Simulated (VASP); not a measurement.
# KFeSi under several levels and settings, part 3 of 4

How do the results for KFeSi move with the method? The cell is invented: other elements were put on sites of a known structure type. It may not be a known or stable phase.

VASP 6.6.1, plane waves and PAW; the level of theory is named at each step.

Still holding for the runs below: The cell holds one magnetic atom, so no antiferromagnetic order fits into it.

So far, pressure (GPa): step 2 (rough relaxation of the start cell) -0.0249; step 3 (k-mesh 4×4×6) -0.0582.

### Step 4. Reference run

Level of this step: PBE, spin-polarised from a ferromagnetic start (one magnetic atom a cell); plane waves and PAW (K_sv, Fe, Si); invented cell (VASP).

A single point writes out density, ELF and potential.

File INCAR:

```
SYSTEM = KFeSi
PREC = Accurate
ENCUT = 400
EDIFF = 1E-06
NELM = 100
ISMEAR = -1
SIGMA = 0.05
LREAL = .FALSE.
ALGO = Normal
GGA = PE
NBANDS = 18
ISPIN = 2
MAGMOM = 0 3 0
LMAXMIX = 4
LORBIT = 11
LWAVE = .FALSE.
LCHARG = .TRUE.
ISIF = 2
LELF = .TRUE.
LVHAR = .TRUE.
```

File POSCAR:

```
KFeSi
1.0
    5.0860889941      0.0000000008      0.0000000000
   -2.5430444904      4.4046822804      0.0000000000
    0.0000000000      0.0000000000      2.7571720800
K Fe Si
1 1 1
Direct
    0.3333333300      0.6666666700      0.5000000000
    0.6666666700      0.3333333300      0.0000000000
    0.0000000000      0.0000000000      0.5000000000
```

File KPOINTS:

```
Automatic mesh
0
Gamma
5 5 8
0 0 0
```

PAW data sets: K_sv, Fe and Si (PBE family, release 64).

Command:

```sh
> mpirun -np 1 vasp_std
```

Log:

```text
[... set-up lines as in an earlier step ...]
 entering main loop
       N       E                     dE             d eps       ncg     rms          rms(c)
DAV:   1     0.106144555579E+03    0.10614E+03   -0.77411E+03  1800   0.897E+02
DAV:   2    -0.571161272063E+01   -0.11186E+03   -0.10662E+03  1812   0.248E+02
DAV:   3    -0.129484284765E+02   -0.72368E+01   -0.71119E+01  3202   0.581E+01
DAV:   4    -0.131194614309E+02   -0.17103E+00   -0.16964E+00  2332   0.699E+00
DAV:   5    -0.131256656680E+02   -0.62042E-02   -0.62013E-02  2750   0.131E+00    0.189E+01
DAV:   6    -0.250182968177E+02   -0.11893E+02   -0.56556E+01  2166   0.854E+01    0.489E+01
DAV:   7    -0.113957319783E+02    0.13623E+02   -0.47395E+01  2064   0.607E+01    0.569E+00
DAV:   8    -0.115121385125E+02   -0.11641E+00   -0.11358E+00  2362   0.634E+00    0.422E+00
DAV:   9    -0.114821487808E+02    0.29990E-01   -0.22856E-01  2552   0.424E+00    0.172E+00
DAV:  10    -0.114788210036E+02    0.33278E-02   -0.29109E-02  2686   0.132E+00    0.636E-01
DAV:  11    -0.114767761606E+02    0.20448E-02   -0.10421E-02  2440   0.831E-01    0.453E-01
DAV:  12    -0.114769378614E+02   -0.16170E-03   -0.40525E-03  2508   0.500E-01    0.203E-01
DAV:  13    -0.114766735514E+02    0.26431E-03   -0.46323E-04  2592   0.177E-01    0.129E-01
DAV:  14    -0.114766340966E+02    0.39455E-04   -0.28416E-04  2520   0.985E-02    0.573E-02
DAV:  15    -0.114766416167E+02   -0.75201E-05   -0.18197E-05  2404   0.331E-02    0.316E-02
DAV:  16    -0.114766445295E+02   -0.29128E-05   -0.24573E-05  2404   0.365E-02    0.653E-03
DAV:  17    -0.114766447205E+02   -0.19101E-06   -0.10841E-06  1440   0.707E-03
   1 F= -.11476645E+02 E0= -.11458636E+02  d E =-.360184E-01  mag=     2.9402
```

Wall time 33 s (1 MPI rank of AMD EPYC 9R14 (Zen 4), shared host); peak memory 0.16 GiB.

OUTCAR, selected parts (step 4):

```text
  LATTYP: Found a hexagonal cell.
 ALAT       =     5.0860889941
 C/A-ratio  =     0.5421006363

The static configuration has the point symmetry D_3h.

 Found     25 irreducible k-points:

   k-points           NKPTS =     25   k-points in BZ     NKDIM =     25   number of bands    NBANDS=     18

   dimension x,y,z NGX =    36 NGY =   36 NGZ =   18
   dimension x,y,z NGXF=    72 NGYF=   72 NGZF=   36

   ENCUT  =  400.0 eV  29.40 Ry    5.42 a.u.   8.29  8.29  4.50*2*pi/ulx,y,z

   NELECT =      21.0000    total number of electrons

 E-fermi :   4.0558

 spin component 1
 k-point     1 :       0.0000    0.0000    0.0000
  band No.  band energies     occupation
    ...
      9       1.9826      1.00000
     10       1.9826      1.00000
     11       2.5773      1.00000
     12       2.5773      1.00000
     13       2.9320      1.00000
     14       7.1999      0.00000
     15       7.1999      0.00000
     16       8.0391      0.00000
     17      11.7332      0.00000
     18      12.6855      0.00000

 k-point     2 :       0.2000    0.0000    0.0000
  band No.  band energies     occupation
    ...
      8       0.9872      1.00000
      9       1.8387      1.00000
     10       1.9817      1.00000
     11       1.9821      1.00000
     12       2.5675      1.00000
     13       4.4528      0.00036
     14       6.5103      0.00000
     15       7.2468      0.00000
     16       8.2211      0.00000
     17      11.6444      0.00000
    ...

 k-point     3 :       0.4000    0.0000    0.0000
  band No.  band energies     occupation
    ...
      8       1.0524      1.00000
      9       1.4247      1.00000
     10       1.9800      1.00000
     11       1.9806      1.00000
     12       2.5581      1.00000
     13       4.5832      0.00003
     14       7.2999      0.00000
     15       7.5868      0.00000
     16       8.6983      0.00000
     17      11.5463      0.00000
    ...

 k-point     4 :       0.2000    0.2000    0.0000
  band No.  band energies     occupation
    ...
      8       1.0645      1.00000
      9       1.5994      1.00000
     10       1.9777      1.00000
     11       1.9836      1.00000
     12       2.1375      1.00000
     13       5.2689      0.00000
     14       6.3730      0.00000
     15       7.9228      0.00000
     16       8.4793      0.00000
     17      11.5734      0.00000
    ...

  Total        0.3687638      0.3687638     -1.2594246      0.0000000     -0.0000000      0.0000000
  in kB        9.5652519      9.5652519    -32.6678332      0.0000000     -0.0000000      0.0000000
  external PRESSURE =      -4.5124432 kB  Pullay stress =       0.0000000 kB

  energy-cutoff  :      400.00
  volume of cell :       61.77
      direct lattice vectors                 reciprocal lattice vectors
     5.086088994  0.000000001  0.000000000     0.196614727  0.113515565  0.000000000
    -2.543044490  4.404682280  0.000000000    -0.000000000  0.227031131  0.000000000
     0.000000000  0.000000000  2.757172080     0.000000000  0.000000000  0.362690456

 POSITION                                       TOTAL-FORCE (eV/Angst)
 -----------------------------------------------------------------------------------
     -0.00000      2.93645      1.37859         0.000000     -0.000000      0.000000
      2.54304      1.46823      0.00000        -0.000000      0.000000      0.000000
      0.00000      0.00000      1.37859         0.000000      0.000000      0.000000
 -----------------------------------------------------------------------------------
    total drift:                                0.000015     -0.000009     -0.000000

  FREE ENERGIE OF THE ION-ELECTRON SYSTEM (eV)
  ---------------------------------------------------
  free  energy   TOTEN  =       -11.4766447205 eV

  energy  without entropy=      -11.4406263306  energy(sigma->0) =      -11.45863553

 total charge
# of ion       s       p       d       tot
------------------------------------------
    1        1.987   5.593   0.099   7.678
    2        0.370   0.205   6.117   6.692
    3        0.850   0.691   0.000   1.541
--------------------------------------------------
tot          3.207   6.489   6.216  15.911

 magnetization (x)
# of ion       s       p       d       tot
------------------------------------------
    1       -0.004   0.001  -0.007  -0.010
    2        0.027   0.021   2.903   2.951
    3        0.020  -0.024   0.000  -0.003
--------------------------------------------------
tot          0.043  -0.001   2.896   2.937

[... 1 part as in an earlier step ...]

[... 11 further parts left out ...]
```

With spin, VASP writes an ELF for each channel.

Numbers from this step:

```
SCF cycles                                        : 17
irreducible k-points                              : 25
free energy (TOTEN)                               : -11.48 eV
energy at zero smearing                           : -11.46 eV
Fermi energy                                      : 4.056 eV
pressure                                          : -0.4512 GPa
moment of the cell, from the last line of the log : 2.940 μB
```

Spin moment in the PAW sphere by atom:

| atom | spin moment in the PAW sphere (μB) |
| --- | --- |
| K1 | -0.01 |
| Fe2 | 2.95 |
| Si3 | 0.00 |

Spin density in the ab plane at fractional z = 0.500, with atoms of K and Si within 0.2 Å of it.

Ten even steps from '_' (-2.33 × 1e-2 e/Å³) to '@' (0.34 × 1e-2 e/Å³), each cell a mean:
```
%%##++++**##%%%%##**++**##%%
******####%%%%%%##**********
++**##%%@@%%%%@@%%##++======
++**%%@@**--%%@@##**++==--==
**##%%##__..%%%%##**++====++
##%%%%##++##%%%%####******##
%%%%%%@@@@%%%%%%%%%%####%%%%
####%%%%%%##%%%%@@%%%%%%@@%%
##############%%%%**##%%%%##
++******++**##%%##**##%%##**
++**++====++##%%%%%%##**++==
****++====++##%%@@%%**++====
%%##++--==**##%%%%##++====++
@@##++==++**##%%##**++==++%%
```
Columns run along a (5.1 Å), rows up along b (5.1 Å). Atoms in or near the plane, at fractional coordinates: K at (0.33, 0.67), Si at (0.00, 0.00).

ELF of up spins in the ab plane at fractional z = 0.500, with atoms of K and Si within 0.2 Å of it. It is the smooth field of the valence electrons, not physical close to the nuclei.

Ten even steps from '0' (0.06) to '9' (0.84), each cell a mean:
```
47840010016973
88413676116988
84148998216999
40388688215898
11785696014664
03987882023331
04899820123321
01454101233321
00000012333321
33333333333333
88887433333357
98998532223589
56997421124898
15984100016984
```
Columns run along a (5.1 Å), rows up along b (5.1 Å). Atoms in or near the plane, at fractional coordinates: K at (0.33, 0.67), Si at (0.00, 0.00).

Valence density in the ab plane at fractional z = 0.500, with atoms of K and Si within 0.2 Å of it. It is the smooth field of the valence electrons, not physical close to the nuclei.

Values in e/Å³, 14 rows by 14 columns, each cell a mean:
```
 0.1  0.3  0.3  0.2  0.1  0.1  0.2  0.2  0.1  0.1  0.2  0.3  0.3  0.1
 0.4  0.3  0.2  0.2  0.3  0.6  0.7  0.5  0.2  0.1  0.2  0.3  0.4  0.3
 0.3  0.2  0.2  0.5  1.4  2.3  2.1  1.0  0.3  0.1  0.2  0.3  0.4  0.4
 0.2  0.1  0.4  1.6  3.4  4.1  3.1  1.1  0.2  0.1  0.2  0.2  0.2  0.2
 0.1  0.2  1.0  3.0  4.5  4.3  2.5  0.6  0.1  0.1  0.1  0.2  0.2  0.1
 0.1  0.3  1.4  3.2  3.9  2.9  1.1  0.2  0.1  0.1  0.1  0.1  0.1  0.1
 0.1  0.3  1.0  1.9  1.8  0.9  0.3  0.1  0.1  0.1  0.1  0.1  0.1  0.1
 0.1  0.2  0.4  0.5  0.4  0.2  0.1  0.1  0.1  0.2  0.2  0.2  0.1  0.1
 0.1  0.1  0.2  0.2  0.1  0.1  0.1  0.1  0.2  0.2  0.2  0.2  0.1  0.1
 0.1  0.2  0.2  0.2  0.1  0.1  0.1  0.2  0.2  0.2  0.2  0.2  0.1  0.1
 0.2  0.3  0.3  0.2  0.2  0.1  0.1  0.2  0.2  0.2  0.2  0.1  0.1  0.2
 0.4  0.4  0.4  0.3  0.2  0.1  0.1  0.1  0.1  0.1  0.1  0.2  0.2  0.3
 0.2  0.2  0.4  0.3  0.2  0.1  0.1  0.1  0.1  0.1  0.1  0.2  0.3  0.4
-0.1  0.2  0.4  0.3  0.1  0.1  0.1  0.1  0.1  0.1  0.2  0.3  0.4  0.1
```
Columns run along a (5.1 Å), rows up along b (5.1 Å). Atoms in or near the plane, at fractional coordinates: K at (0.33, 0.67), Si at (0.00, 0.00).

In this run the pressure is -0.45 GPa, with stress components up to 3.27 GPa and forces up to 0.000 eV/Å, so either the cell is not fully relaxed at these settings or the loop stopped before the stress settled.

### Step 5. Relaxation driven by ASE (revPBE + D3)

This step: revPBE with D3, spin-polarised from a ferromagnetic start (one magnetic atom a cell); plane waves and PAW (K_sv, Fe, Si); invented cell (VASP 6.6.1).

Here ASE drives the relaxation and calls VASP for forces and stress at each step. revPBE by itself binds more weakly than PBE and expands cells; dispersion terms fitted to it are the larger for that. A dispersion term adds the long-range attraction that semilocal functionals lack. D3 makes the C6 coefficients depend on coordination; zero damping switches the term off at short range.

File run.py:

```python
import numpy as np
from ase.calculators.vasp import Vasp
from ase.io import read
from ase.optimize import BFGS
from ase.filters import FrechetCellFilter

atoms = read('KFeSi.cif')

calc = Vasp(
    xc='revpbe',
    pp='PBE',
    prec='Accurate',
    encut=400,
    ediff=1e-06,
    nelm=100,
    ismear=1,
    sigma=0.1,
    lreal=False,
    algo='Normal',
    ivdw=11,
    nbands=18,
    ispin=2,
    lmaxmix=4,
    lorbit=11,
    lwave=False,
    lcharg=False,
    isif=2,
    pp_version='54',
    setups={'K': '_sv', 'Fe': '', 'Si': ''},
    kpts=(5, 5, 8),
    gamma=True,
    txt='vasp.out',
    magmom=[0.0, 3.0, 0.0],
)
atoms.calc = calc

BFGS(FrechetCellFilter(atoms)).run(fmax=0.02, steps=30)
print("cell (A, degrees):", np.round(atoms.cell.cellpar(), 4))
print("volume (A^3):", round(atoms.get_volume(), 4))
print("energy (eV):", round(atoms.get_potential_energy(), 6))
print("Fermi level (eV):", round(calc.get_fermi_level(), 4))
print("forces (eV/A):")
print(np.round(atoms.get_forces(), 4))
print("stress (GPa, Voigt, tension positive):", np.round(atoms.get_stress() * 160.21766, 3))
print("magnetic moment (muB):", round(atoms.get_magnetic_moment(), 3))
```

File KFeSi.cif:

```cif
data_KFeSi
_cell_length_a 5.08608899
_cell_length_b 5.08608900
_cell_length_c 2.75717208
_cell_angle_alpha 90.00000000
_cell_angle_beta 90.00000000
_cell_angle_gamma 119.99999989
_space_group_name_H-M_alt 'P1'
_space_group_name_Hall 'P 1'
_space_group_IT_number 1
loop_
_space_group_symop_operation_xyz
'x,y,z'
loop_
_atom_site_label
_atom_site_type_symbol
_atom_site_symmetry_multiplicity
_atom_site_Wyckoff_symbol
_atom_site_fract_x
_atom_site_fract_y
_atom_site_fract_z
_atom_site_occupancy
K1 K 1 a 0.3333333300 0.6666666700 0.5000000000 1
Fe1 Fe 1 a 0.6666666700 0.3333333300 0.0000000000 1
Si1 Si 1 a 0.0000000000 0.0000000000 0.5000000000 1
```

Potentials, in the order of the species: K_sv, Fe and Si (PBE family, release 54).

Command:

```sh
> export ASE_VASP_COMMAND="mpirun -np 1 vasp_std"
> python run.py
```

Log:

```text
Step     Time          Energy          fmax
BFGS:    0 --:--:--      -11.844756        0.465833
BFGS:    1 --:--:--      -11.848252        0.434875
BFGS:    2 --:--:--      -11.871882        0.046142
BFGS:    3 --:--:--      -11.871970        0.043748
BFGS:    4 --:--:--      -11.872926        0.006282
cell (A, degrees): [  5.157    5.157    2.6693  90.      90.     120.    ]
volume (A^3): 61.4788
energy (eV): -11.871857
Fermi level (eV): 4.2465
forces (eV/A):
[[ 0. -0.  0.]
 [-0.  0.  0.]
 [-0.  0.  0.]]
stress (GPa, Voigt, tension positive): [-0.046 -0.046  0.049  0.    -0.    -0.   ]
magnetic moment (muB): 2.844
```

The job ended after 2.6 min (1 MPI rank; peak memory 0.17 GiB).

The INCAR that ASE wrote:

```
ENCUT = 400.000000
SIGMA = 0.100000
EDIFF = 1.00e-06
ALGO = Normal
GGA = RE
PREC = Accurate
ISIF = 2
ISMEAR = 1
ISPIN = 2
LMAXMIX = 4
LORBIT = 11
NBANDS = 18
NELM = 100
IVDW = 11
MAGMOM = 1*0.0000 1*3.0000 1*0.0000
LCHARG = .FALSE.
LWAVE = .FALSE.
LREAL = .FALSE.
```

The KPOINTS that ASE wrote:

```
KPOINTS created by Atomic Simulation Environment
0
Gamma
5 5 8
0 0 0
```

vasp.out (the last of its runs):

```text
[banner, memory and clock lines left out]
running    1 mpi-ranks, on    1 nodes
 distrk:  each k-point on    1 cores,    1 groups
 distr:  one band on    1 cores,    1 groups

 POSCAR found type information on POSCAR K FeSi
 POSCAR found :  3 types and       3 ions
|                                                                             |
|               ----> ADVICE to this user running VASP <----                  |
|                                                                             |
|     You enforced a specific xc type in the INCAR file but a different       |
|     [... a line on the potential file left out ...]
|     I HOPE YOU KNOW WHAT YOU ARE DOING!                                     |
|                                                                             |

 LDA part: xc-table for (Slater+PW92), standard interpolation
 POSCAR, INCAR and KPOINTS ok, starting setup
 FFT: planning ... GRIDC
 FFT: planning ... GRID_SOFT
 FFT: planning ... GRID
 WAVECAR not read
 WARNING: random wavefunctions but no delay for mixing, default for NELMDL
 entering main loop
       N       E                     dE             d eps       ncg     rms          rms(c)
DAV:   1     0.107948445398E+03    0.10795E+03   -0.75899E+03  1800   0.885E+02
DAV:   2    -0.467515701214E+01   -0.11262E+03   -0.10677E+03  1812   0.249E+02
DAV:   3    -0.121111837279E+02   -0.74360E+01   -0.73185E+01  3218   0.591E+01
DAV:   4    -0.122633660771E+02   -0.15218E+00   -0.15138E+00  2318   0.688E+00
DAV:   5    -0.122703725209E+02   -0.70064E-02   -0.70024E-02  2940   0.139E+00    0.181E+01
DAV:   6    -0.220205268428E+02   -0.97502E+01   -0.48372E+01  2226   0.806E+01    0.466E+01
DAV:   7    -0.106117959989E+02    0.11409E+02   -0.50694E+01  2128   0.596E+01    0.563E+00
DAV:   8    -0.107433154242E+02   -0.13152E+00   -0.10266E+00  2304   0.596E+00    0.401E+00
DAV:   9    -0.107013333777E+02    0.41982E-01   -0.27875E-01  2500   0.499E+00    0.123E+00
DAV:  10    -0.107060188736E+02   -0.46855E-02   -0.25842E-02  2612   0.115E+00    0.833E-01
DAV:  11    -0.107014358448E+02    0.45830E-02   -0.87884E-03  2288   0.948E-01    0.553E-01
DAV:  12    -0.107015313014E+02   -0.95457E-04   -0.90451E-03  2448   0.623E-01    0.206E-01
DAV:  13    -0.107013744691E+02    0.15683E-03   -0.63444E-04  2086   0.214E-01    0.139E-01
DAV:  14    -0.107013055916E+02    0.68877E-04   -0.34228E-04  2544   0.113E-01    0.529E-02
DAV:  15    -0.107013175547E+02   -0.11963E-04   -0.19060E-05  2256   0.361E-02    0.299E-02
DAV:  16    -0.107013236871E+02   -0.61324E-05   -0.32616E-05  2120   0.455E-02    0.101E-02
DAV:  17    -0.107013235243E+02    0.16281E-06   -0.26709E-06  1786   0.114E-02
   1 F= -.11872926E+02 E0= -.11871857E+02  d E =-.320610E-02  mag=     2.8447
```

OUTCAR, selected parts (step 5):

```text
   ENCUT  =  400.0 eV  29.40 Ry    5.42 a.u.   8.41  8.41  4.35*2*pi/ulx,y,z

   NELECT =      21.0000    total number of electrons

 E-fermi :   4.2465

 spin component 1
 k-point     1 :       0.0000    0.0000    0.0000
  band No.  band energies     occupation
    ...
      9       2.3041      1.00000
     10       2.3041      1.00000
     11       2.6101      1.00000
     12       2.6101      1.00000
     13       2.9119      1.00000
     14       7.1136      0.00000
     15       7.1136      0.00000
     16       8.3133      0.00000
     17      12.5698      0.00000
     18      12.8962      0.00000

 k-point     2 :       0.2000    0.0000    0.0000
  band No.  band energies     occupation
    ...
      8       1.0523      1.00000
      9       1.9118      1.00000
     10       2.3033      1.00000
     11       2.3035      1.00000
     12       2.5851      1.00000
     13       4.3799     -0.03389
     14       6.4977      0.00000
     15       7.1731      0.00000
     16       8.4172      0.00000
     17      12.5774      0.00000
    ...

 Edisp (eV)   -1.17160

  Total       0.01764     0.01764    -0.01885     0.00000    -0.00000     0.00000
  in kB       0.45969     0.45969    -0.49114     0.00000    -0.00000     0.00000
  external pressure =        0.14 kB  Pullay stress =        0.00 kB

 POSITION                                       TOTAL-FORCE (eV/Angst)
 -----------------------------------------------------------------------------------
     -0.00000      2.97740      1.33465         0.000000     -0.000000      0.000000
      2.57850      1.48870      0.00000        -0.000000      0.000000      0.000000
      0.00000      0.00000      1.33465        -0.000000      0.000000      0.000000
 -----------------------------------------------------------------------------------
    total drift:                                0.000016     -0.000009     -0.000000

  FREE ENERGIE OF THE ION-ELECTRON SYSTEM (eV)
  ---------------------------------------------------
  free  energy   TOTEN  =       -11.8729255355 eV

  energy  without entropy=      -11.8697194345  energy(sigma->0) =      -11.87185684

 magnetization (x)
# of ion       s       p       d       tot
------------------------------------------
    1       -0.005  -0.000  -0.010  -0.015
    2        0.022   0.013   2.884   2.918
    3        0.018  -0.026   0.000  -0.008
--------------------------------------------------
tot          0.035  -0.014   2.874   2.895

[... 3 parts as in an earlier step ...]

[... 18 further parts left out ...]
```

The PAW data sets were made with PBE, which is usual practice but a small mismatch for other functionals.

This step gave:

```
optimizer steps   : 4
volume after bfgs : 20.49 Å³/atom
```

(Part 3 of 4 ends here.)

[Lines on the potential files, build, host, timing and source positions are cut from VASP's logs without a mark.]

[Logs are printed without paths, hosts, clocks, repeated set-up lines and the standing remarks that a program may print on its own settings, such as how far it seeks lower states.]

[Hosts, paths, dates, database ids (printed as entryN), source tags and the programs' standing remarks are cut or masked in the printed files.]

[A measured line is paired with the nearest computed mode of its activity, which favours agreement.]

[In band tables of VASP the shares of atoms and orbitals are scaled to a sum of 1 inside the atoms' spheres.]
